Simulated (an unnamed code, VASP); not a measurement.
# SbAsP2: VASP beside the unnamed code, part 2 of 2

Wanted: the spread between two codes on one cell, functional and k mesh. Of the first pair: The structure shown is the start of the unnamed-code relaxation below; VASP solves that cell, so the two are compared at the walk's first step.

VASP 6.6.1 and the unnamed code.

So far: The structure; the unnamed code: relaxation, PBE; VASP: single point, PBE, start cell, pair 1.

### 3. VASP: single point, PBE, start cell, pair 1 (continued)

Level of this step: PBE; plane waves and PAW (Sb, As, P) (VASP).

Numbers of over 12 decimals in the logs are rounded to 6 here.

Parts of OUTCAR (step 3):

```text
ion  position               nearest neighbor table
   1  0.656  0.500  0.363-   3 2.47   3 2.47   2 2.64
   2  0.471  0.500  0.276-   4 2.47   4 2.47   1 2.64
   3  0.000  0.000  0.358-   4 2.31   1 2.47   1 2.47
   4  0.127  0.000  0.281-   3 2.31   2 2.47   2 2.47

  LATTYP: Found a simple orthorhombic cell.
 ALAT       =     3.6532350000
 B/A-ratio  =     1.3239222224
 C/A-ratio  =     7.8731143767

 Subroutine GETGRP returns: Found  2 space group operations
 (whereof  2 operations were pure point group operations)

The static configuration has the point symmetry C_1h.

 Found     16 irreducible k-points:

   k-points           NKPTS =     16   k-points in BZ     NKDIM =     16   number of bands    NBANDS=     16

   dimension x,y,z NGX =    32 NGY =   24 NGZ =  192
   dimension x,y,z NGXF=    64 NGYF=   48 NGZF=  384

   ENCUT  =  400.0 eV  29.40 Ry    5.42 a.u.   7.89  5.96 46.90*2*pi/ulx,y,z

   NELECT =      20.0000    total number of electrons

 k-points in reciprocal lattice and weights: Automatic mesh
   0.00000000  0.00000000  0.00000000       0.024
   0.16666667  0.00000000  0.00000000       0.048
   0.33333333  0.00000000  0.00000000       0.048
   0.50000000  0.00000000  0.00000000       0.024
   0.00000000  0.14285714  0.00000000       0.048
   0.16666667  0.14285714  0.00000000       0.095
   0.33333333  0.14285714  0.00000000       0.095
   0.50000000  0.14285714  0.00000000       0.048
   0.00000000  0.28571429  0.00000000       0.048
[...]
0.33333333  0.42857143  0.00000000       0.095
   0.50000000  0.42857143  0.00000000       0.048

 dipolmoment           0.000000      0.000000     -0.023909 electrons x Angstroem

 average (electrostatic) potential at core
       1 -95.5153       2 -57.6067       3 -91.5301       4 -91.7487

 E-fermi :  -2.4588

 k-point     1 :       0.0000    0.0000    0.0000
  band No.  band energies     occupation
    ...
      6      -6.6019      2.00000
      7      -5.6825      2.00000
      8      -4.3089      2.00000
      9      -4.1098      2.00000
     10      -2.9670      1.99992
     11      -1.9783      0.00013
     12      -1.0613      0.00000
     13      -0.3869      0.00000
     14       0.2309      0.00000
     15       1.3330      0.00000
    ...

 k-point     2 :       0.1667    0.0000    0.0000
  band No.  band energies     occupation
    ...
      6      -6.0819      2.00000
      7      -5.5780      2.00000
      8      -4.1613      2.00000
      9      -3.8429      2.00000
     10      -3.5934      2.00000
     11      -1.4680      0.00000
     12      -1.0840      0.00000
     13      -0.6010      0.00000
     14       0.0780      0.00000
     15       1.5081      0.00000
    ...

 k-point     3 :       0.3333    0.0000    0.0000
  band No.  band energies     occupation
    ...
      6      -5.3015      2.00000
      7      -4.9563      2.00000
      8      -4.5679      2.00000
      9      -4.3467      2.00000
     10      -3.0130      1.99997
     11      -1.6829      0.00000
     12      -0.8724      0.00000
     13      -0.3809      0.00000
     14      -0.0656      0.00000
     15       1.1514      0.00000
    ...

  Total        0.6347747      0.7382351     -0.1025315      0.0000000      0.0000000      0.5465101
  in kB        2.0011900      2.3273591     -0.3232406      0.0000000      0.0000000      1.7229271
  external PRESSURE =       1.3351028 kB  Pullay stress =       0.0000000 kB

  energy-cutoff  :      400.00
  volume of cell :      508.21
      direct lattice vectors                 reciprocal lattice vectors
     4.836599000  0.000000000  0.000000000     0.206756855  0.000000000  0.000000000
     0.000000000  3.653235000  0.000000000     0.000000000  0.273729995  0.000000000
     0.000000000  0.000000000 28.762337000     0.000000000  0.000000000  0.034767689

 POSITION                                       TOTAL-FORCE (eV/Angst)
 -----------------------------------------------------------------------------------
      3.17401      1.82662     10.43366        -1.106208      0.000000      0.728710
      2.27849      1.82662      7.95249        -0.821470      0.000000     -0.530557
      0.00000      0.00000     10.30498         1.368411      0.000000     -0.843903
      0.61590      0.00000      8.08116         0.559268      0.000000      0.645751
 -----------------------------------------------------------------------------------
    total drift:                               -0.000014     -0.000163      0.000573

  FREE ENERGIE OF THE ION-ELECTRON SYSTEM (eV)
  ---------------------------------------------------
  free  energy   TOTEN  =       -18.9933504015 eV

  energy  without entropy=      -18.9933463009  energy(sigma->0) =      -18.99334835

 vacuum level on the upper side and lower side of the slab         1.771         2.016

 total charge
# of ion       s       p       d       tot
------------------------------------------
    1        1.197   1.207   0.052   2.455
    2        1.292   1.361   0.039   2.692
    3        1.084   1.392   0.000   2.477
    4        1.103   1.294   0.000   2.397
--------------------------------------------------
tot          4.676   5.253   0.091  10.021

[... 3 further parts left out ...]
```

### 4. Side by side

Known differences besides the potentials themselves: the unnamed code cuts the interaction across the vacuum, VASP repeats the sheet with a dipole correction (LDIPOL); the data sets hold 40 valence electrons in the unnamed code (on its default PAW (the set named soft_2) files) and 20 in VASP; the cutoff is 420 eV in the unnamed code and 400 eV in VASP. Total energies have different zeros and are not compared.

Forces (eV/Å; atoms numbered as in POSCAR):

| atom | unnamed code x, y, z | VASP x, y, z |
| --- | --- | --- |
| Sb1 | -1.049, 0.000, 0.680 | -1.106, 0.000, 0.729 |
| As2 | -0.827, 0.000, -0.483 | -0.821, 0.000, -0.531 |
| P3 | 1.306, 0.000, -0.808 | 1.368, 0.000, -0.844 |
| P4 | 0.570, 0.000, 0.611 | 0.559, 0.000, 0.646 |

The forces differ by 35 meV/Å r.m.s., which is 4.9 % of the r.m.s. force of 0.709 eV/Å (both taken over all components). Where the cell holds vacuum, a pressure given here is an average over it and none of the material.

### 5. The unnamed code: relaxation, PBE

This run makes the geometry at which the two programs are then compared.

The structure compared here is the end of the unnamed-code relaxation.

This is the run of step 2 again, met here at its other cell.

### 6. VASP: single point, PBE, relaxed cell, pair 2

The same cell, functional, mesh and smearing now go to VASP, with its own data sets.

The input, INCAR:

```
SYSTEM = SbAsP2
PREC = Accurate
ENCUT = 400
EDIFF = 1E-06
NELM = 120
ISMEAR = -1
SIGMA = 0.05
LREAL = .FALSE.
ALGO = Normal
GGA = PE
NBANDS = 16
LORBIT = 11
LWAVE = .FALSE.
LCHARG = .FALSE.
ISIF = 2
LDIPOL = .TRUE.
IDIPOL = 3
DIPOL = 0.5 0.5 0.32
LVHAR = .TRUE.
LASPH = .TRUE.
GGA_COMPAT = .FALSE.
EFERMI = MIDGAP
NELMDL = -8
KPAR = 2
```

The input, POSCAR:

```
SbAsP2
1.0
    4.6230876168      0.0000000000      0.0000000000
    0.0000000000      3.6765140449      0.0000000000
    0.0000000000      0.0000000000     28.7623365570
Sb As P
1 1 2
Direct
    0.6437137123      0.5000000000      0.3669777689
    0.4637272855      0.5000000000      0.2767166359
    0.0245158047      0.0000000000      0.3549551538
    0.1227284075      0.0000000000      0.2798379838
```

The input, KPOINTS:

```
Automatic mesh
0
Gamma
6 7 1
0 0 0
```

Potentials, in the order of the species: Sb, As and P (PBE family, release 64).

Command:

```bash
mpirun -np 2 vasp_std
```

Output:

```text
[... set-up lines as in an earlier step ...]
 entering main loop
       N       E                     dE             d eps       ncg     rms          rms(c)
DAV:   1     0.129817378827E+03    0.12982E+03   -0.49548E+03   512   0.671E+02
DAV:   2    -0.205102785246E+01   -0.13187E+03   -0.12551E+03   816   0.135E+02
DAV:   3    -0.190275534955E+02   -0.16977E+02   -0.16887E+02   696   0.591E+01
DAV:   4    -0.194690762131E+02   -0.44152E+00   -0.44033E+00   688   0.122E+01
[...]
DAV:  25    -0.191751308692E+02   -0.35893E-05   -0.11213E-07   552   0.832E-04    0.268E-04
DAV:  26    -0.191751326432E+02   -0.17740E-05   -0.41820E-08   544   0.560E-04    0.159E-04
DAV:  27    -0.191751330100E+02   -0.36679E-06   -0.41190E-09   512   0.220E-04
   1 F= -.19175133E+02 E0= -.19175106E+02  d E =-.535264E-04
```

Parts of OUTCAR (step 6):

```text
  Total        0.0905291      0.0593989     -0.0140854      0.0000000      0.0000000     -0.0252386
  in kB        0.2966921      0.1946690     -0.0461622      0.0000000      0.0000000     -0.0827147
  external PRESSURE =       0.1483996 kB  Pullay stress =       0.0000000 kB

 POSITION                                       TOTAL-FORCE (eV/Angst)
 -----------------------------------------------------------------------------------
      2.97594      1.83826     10.55514        -0.036129      0.000000      0.045660
      2.14385      1.83826      7.95902         0.012980      0.000000     -0.042272
      0.11334      0.00000     10.20934         0.030357      0.000000     -0.056916
      0.56738      0.00000      8.04879        -0.007208      0.000000      0.053528
 -----------------------------------------------------------------------------------
    total drift:                                0.000293      0.000000      0.000175

  FREE ENERGIE OF THE ION-ELECTRON SYSTEM (eV)
  ---------------------------------------------------
  free  energy   TOTEN  =       -19.1751330100 eV

  energy  without entropy=      -19.1750794836  energy(sigma->0) =      -19.17510625

[... 1 part as in an earlier step ...]

[... 2 further parts left out ...]
[key lines of the parts left out:]
E-fermi :  -2.2420
```

### 7. Comparison

What differs besides the data sets and the points named for the pairs above, as far as they apply: the data sets hold 40 valence electrons in the unnamed code (on its default PAW (the set named soft_2) files) and 20 in VASP. Total energies have different zeros and are not compared.

The two programs side by side:

| quantity | unnamed code | VASP | difference |
| --- | --- | --- | --- |
| gap on the k mesh (eV) | 0.702 | 0.702 | 0.000 |

Forces (eV/Å; atoms numbered as in POSCAR):

| atom | unnamed code x, y, z | VASP x, y, z |
| --- | --- | --- |
| Sb1 | -0.010, 0.000, 0.015 | -0.036, 0.000, 0.046 |
| As2 | -0.005, 0.000, -0.016 | 0.013, 0.000, -0.042 |
| P3 | 0.000, 0.000, -0.010 | 0.030, 0.000, -0.057 |
| P4 | 0.014, 0.000, 0.011 | -0.007, 0.000, 0.054 |

The forces differ by 26 meV/Å r.m.s., where the r.m.s. force is 0.009 eV/Å in the unnamed code and 0.032 eV/Å in VASP: the atoms lie near their places of rest in the unnamed code, so a percentage would say little (all taken over all components). A gap on the mesh is an upper bound, since the band edges may lie between its points. Where the cell holds vacuum, a pressure given here is an average over it and none of the material.

### 8. Summary of results

```
r.m.s. force difference (single point, PBE, start cell, pair 1)   : 4.9 % of the r.m.s. force
r.m.s. force difference (single point, PBE, relaxed cell, pair 2) : 26 meV/Å
```

What this shows: The r.m.s. force difference is 26 meV/Å (single point, PBE, relaxed cell, pair 2), beyond the 12 meV/Å picked in this series as the mark of a large difference. The data sets hold unlike numbers of valence electrons (40 in the unnamed code and 20 in VASP), so part of the differences may come from the potentials. What causes the difference of the single point, PBE, start cell, pair 1 pair stays open here. What causes the difference of the single point, PBE, relaxed cell, pair 2 pair stays open here. Such differences can come from data sets, numerical settings and the points named under the comparisons, not from the functional's error against experiment.

[Lines on the potential files, build, host, timing and source positions are cut from VASP's logs without a mark.]

[Logs are printed without paths, hosts, clocks, repeated set-up lines and the standing remarks that a program may print on its own settings, such as how far it seeks lower states.]

[Hosts, paths, dates, database ids (printed as entryN), source tags and the programs' standing remarks are cut or masked in the printed files.]

[VASP runs that did not converge can be left out without a line of their own.]
